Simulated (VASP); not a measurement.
# GaMo3 (Pm-3n) in VASP: further runs, part 2 of 2

VASP 6.6.1.

### Step 3. Single point, r2SCAN+U

POSCAR

```
GaMo3
1.0
    4.9471365107      0.0000000000      0.0000000000
    0.0000000000      4.9471365107      0.0000000000
    0.0000000000      0.0000000000      4.9471365107
Ga Mo
2 6
Direct
    0.0000000000      0.0000000000      0.0000000000
    0.5000000000      0.5000000000      0.5000000000
    0.2500000000      0.0000000000      0.5000000000
    0.5000000000      0.7500000000      0.0000000000
    0.7500000000      0.0000000000      0.5000000000
    0.5000000000      0.2500000000      0.0000000000
    0.0000000000      0.5000000000      0.7500000000
    0.0000000000      0.5000000000      0.2500000000
```

INCAR.step1

```
ALGO = Normal
EDIFF = 1E-4
ENCUT = 520
GGA = PE
ISMEAR = -1
LASPH = True
LCHARG = False
LDAU = True
LDAUJ = 0 0
LDAUL = -1 2
LDAUTYPE = 2
LDAUU = 0 1
LMAXMIX = 4
LREAL = False
LWAVE = True
NBANDS = 65
NELM = 150
PREC = Accurate
SIGMA = 0.0126
```

INCAR.step2

```
ALGO = Normal
EDIFF = 1E-7
ENCUT = 520
ISIF = 2
ISMEAR = -1
ISTART = 1
LASPH = True
LCHARG = False
LDAU = True
LDAUJ = 0 0
LDAUL = -1 2
LDAUPRINT = 1
LDAUTYPE = 2
LDAUU = 0 1
LMAXMIX = 4
LMIXTAU = True
LREAL = False
LWAVE = False
METAGGA = R2SCAN
NBANDS = 65
NELM = 150
PREC = Accurate
SIGMA = 0.0126
```

KPOINTS

```
k-points
0
Gamma
  4 4 4
```

Potentials or basis: VASP PAW PBE potentials, release 64 (Ga_d, Mo_sv).

Run with:

```bash
$ cat potpaw_PBE.64/Ga_d/POTCAR potpaw_PBE.64/Mo_sv/POTCAR > POTCAR
$ cp INCAR.step1 INCAR
$ mpirun -np 1 vasp_std > vasp.out
$ cp INCAR.step2 INCAR
$ mpirun -np 1 vasp_std > vasp.out
```

OUTCAR:

```text
EDIFF = 1E-7
   ENCUT = 520
   ISIF = 2
   ISMEAR = -1
   ISTART = 1
   LASPH = True
   LREAL = False
   METAGGA = R2SCAN
   NELM = 150
   PREC = Accurate

 ion  position               nearest neighbor table
   1  0.000  0.000  0.000-   3 2.77   4 2.77   5 2.77   6 2.77   7 2.77   8 2.77   3 2.77   5 2.77
                             7 2.77   8 2.77   4 2.77   6 2.77
   2  0.500  0.500  0.500-   3 2.77   4 2.77   5 2.77   6 2.77   7 2.77   8 2.77   4 2.77   6 2.77
                             3 2.77   5 2.77   7 2.77   8 2.77
   3  0.250  0.000  0.500-   5 2.47   5 2.47   1 2.77   1 2.77   2 2.77   2 2.77   8 3.03   4 3.03
                             4 3.03   6 3.03   6 3.03   7 3.03   8 3.03   7 3.03
   4  0.500  0.750  0.000-   6 2.47   6 2.47   1 2.77   2 2.77   2 2.77   1 2.77   8 3.03   5 3.03
                             3 3.03   5 3.03   3 3.03   7 3.03   7 3.03   8 3.03
   5  0.750  0.000  0.500-   3 2.47   3 2.47   1 2.77   1 2.77   2 2.77   2 2.77   8 3.03   4 3.03
                             4 3.03   6 3.03   6 3.03   7 3.03   8 3.03   7 3.03
   6  0.500  0.250  0.000-   4 2.47   4 2.47   1 2.77   2 2.77   2 2.77   1 2.77   8 3.03   3 3.03
                             3 3.03   5 3.03   5 3.03   7 3.03   7 3.03   8 3.03
   7  0.000  0.500  0.750-   8 2.47   8 2.47   1 2.77   2 2.77   1 2.77   2 2.77   3 3.03   4 3.03
                             5 3.03   3 3.03   5 3.03   6 3.03   4 3.03   6 3.03
[... 1073 lines left out ...]

------------------------ aborting loop because EDIFF is reached ----------------------------------------

  FORCE on cell =-STRESS in cart. coord.  units (eV):
  Direction    XX          YY          ZZ          XY          YZ          ZX
  --------------------------------------------------------------------------------------
  -------------------------------------------------------------------------------------
  Total        1.6968404      1.6968404      1.6968404      0.0000000     -0.0000000     -0.0000000
  in kB       22.4538030     22.4538030     22.4538030      0.0000000     -0.0000000     -0.0000000
  external PRESSURE =      22.4538030 kB  Pullay stress =       0.0000000 kB

 VOLUME and BASIS-vectors are now :
 -----------------------------------------------------------------------------
  energy-cutoff  :      520.00
  volume of cell :      121.08
      direct lattice vectors                 reciprocal lattice vectors
     4.947136511  0.000000000  0.000000000     0.202137135  0.000000000  0.000000000
     0.000000000  4.947136511  0.000000000     0.000000000  0.202137135  0.000000000
     0.000000000  0.000000000  4.947136511     0.000000000  0.000000000  0.202137135

 POSITION                                       TOTAL-FORCE (eV/Angst)
 -----------------------------------------------------------------------------------
      0.00000      0.00000      0.00000        -0.000000      0.000000     -0.000000
      2.47357      2.47357      2.47357        -0.000000      0.000000     -0.000000
      1.23678      0.00000      2.47357        -0.000000     -0.000000     -0.000000
      2.47357      3.71035      0.00000        -0.000000     -0.000000      0.000000
      3.71035      0.00000      2.47357         0.000000     -0.000000      0.000000
      2.47357      1.23678      0.00000         0.000000      0.000000     -0.000000
      0.00000      2.47357      3.71035         0.000000     -0.000000     -0.000000
      0.00000      2.47357      1.23678        -0.000000      0.000000      0.000000
 -----------------------------------------------------------------------------------
    total drift:                               -0.000000     -0.000000      0.000000

  FREE ENERGIE OF THE ION-ELECTRON SYSTEM (eV)
  ---------------------------------------------------
  free  energy   TOTEN  =      -173.6174750181 eV

  energy  without entropy=     -173.6171496119  energy(sigma->0) =     -173.61731232
```

Run time: 5.1 min. Hardware: 1 thread of Intel Xeon Platinum 8488C (Sapphire Rapids), shared host; peak memory 0.28 GiB.

Results:

| Item | Value |
| --- | --- |
| Free energy | -173.6175 eV |
| Pressure | 2.2 GPa |
| Band gap on the k mesh | zero (bands 55 and 56 overlap by 2.55 eV) |

Eigenvalues of the final occupation matrices:
```tsv
site	spin	trace	eigenvalues
site 3 d	1	2.00	0.35 0.35 0.37 0.41 0.51
site 3 d	2	2.00	0.35 0.35 0.37 0.41 0.51
site 4 d	1	2.00	0.35 0.35 0.37 0.41 0.51
site 4 d	2	2.00	0.35 0.35 0.37 0.41 0.51
site 5 d	1	2.00	0.35 0.35 0.37 0.41 0.51
site 5 d	2	2.00	0.35 0.35 0.37 0.41 0.51
site 6 d	1	2.00	0.35 0.35 0.37 0.41 0.51
site 6 d	2	2.00	0.35 0.35 0.37 0.41 0.51
site 7 d	1	2.00	0.35 0.35 0.37 0.41 0.51
site 7 d	2	2.00	0.35 0.35 0.37 0.41 0.51
site 8 d	1	2.00	0.35 0.35 0.37 0.41 0.51
site 8 d	2	2.00	0.35 0.35 0.37 0.41 0.51
```

Caveat: the PAW data sets were made with another functional, which shifts forces and pressure a little; U without spin polarisation on a metal has little footing; the U is typed as a test and isn't derived for this compound.

### Step 4. Single point, r2SCAN+D3(BJ)

This run uses another cell than the first one, of 14.93 Å³/atom.

POSCAR, as its differences from that of step 3:

```diff
@@ -2,5 +2,5 @@
 1.0
-    4.9471365107      0.0000000000      0.0000000000
-    0.0000000000      4.9471365107      0.0000000000
-    0.0000000000      0.0000000000      4.9471365107
+    4.9242504660      0.0000000000      0.0000000000
+    0.0000000000      4.9242504660      0.0000000000
+    0.0000000000      0.0000000000      4.9242504660
 Ga Mo
```

INCAR.step1

```
  ALGO = Normal
  EDIFF = 1E-4
  ENCUT = 520
  GGA = PE
  ISMEAR = -1
  LASPH = T
  LCHARG = F
  LREAL = F
  LWAVE = T
  NBANDS = 65
  NELM = 100
  PREC = Accurate
  SIGMA = 0.0126
```

INCAR.step2

```
  ALGO = Normal
  EDIFF = 1E-6
  ENCUT = 520
  ISIF = 2
  ISMEAR = -1
  ISTART = 1
  IVDW = 12
  LASPH = T
  LCHARG = T
  LELF = T
  LMIXTAU = T
  LREAL = F
  LVHAR = T
  LWAVE = F
  METAGGA = R2SCAN
  NBANDS = 65
  NELM = 100
  PREC = Accurate
  SIGMA = 0.0126
  VDW_A1 = 0.49484001
  VDW_A2 = 5.73083694
  VDW_S6 = 1.0
  VDW_S8 = 0.78981345
```

KPOINTS is that of step 3.

Run with:

```bash
$ cat potpaw_PBE.64/Ga_d/POTCAR potpaw_PBE.64/Mo_sv/POTCAR > POTCAR
$ cp INCAR.step1 INCAR
$ mpirun -np 1 vasp_std > vasp.out
$ cp INCAR.step2 INCAR
$ mpirun -np 1 vasp_std > vasp.out
```

Wall time 4.4 min (1 thread of Intel Xeon Platinum 8488C (Sapphire Rapids), shared host); peak memory 0.29 GiB.

It converged, with:

```
Free energy                : -183.1379 eV
Pressure                   : 0.9 GPa
Band gap on the k mesh     : zero (bands 55 and 56 overlap by 2.46 eV)
Dispersion energy per atom : -0.305 eV
```

Levels at points of the mesh, in eV from the Fermi level:
```tsv
k point	band 51	band 52	band 53	band 54	band 55	band 56	band 57	band 58
(0.00, 0.00, 0.00)	-1.75	-1.75	-1.29	-1.29	1.56	1.56	1.56	2.62
(0.50, 0.00, 0.00)	-2.00	-2.00	-1.44	-1.44	0.57	0.57	1.34	1.34
(0.50, 0.50, 0.00)	-0.92	-0.92	-0.52	-0.48	-0.48	-0.27	-0.04	0.02
(0.50, 0.50, 0.50)	-1.13	-1.13	-0.90	-0.90	-0.90	-0.90	-0.90	-0.90
```

Caveat: the PAW data sets were made with another functional, which shifts forces and pressure a little.

### Step 5. Overview

```csv
level,U,cell,gap on the mesh (eV),pressure (GPa)
r2SCAN,-,"a = 4.946 Å, 8 atoms",none,0.9
r2SCAN+U,Mo d U = 1.0 eV,"a = 4.947 Å, 8 atoms",none,2.2
r2SCAN+D3(BJ),-,"a = 4.924 Å, 8 atoms",none,0.9
```

Alike in all rows: task single point; potentials or basis VASP PAW PBE potentials, release 64 (Ga_d, Mo_sv); no spin polarisation; k mesh 4 × 4 × 4; cutoff (eV) 520; smearing fermi-dirac 0.0126 eV.

Caveats: the PAW data sets were made with another functional, which shifts forces and pressure a little; U without spin polarisation on a metal has little footing (at least some runs); the U is typed as a test and isn't derived for this compound (at least some runs).

Total energies depend on the potentials used, so only differences within one code and one set of settings carry meaning.
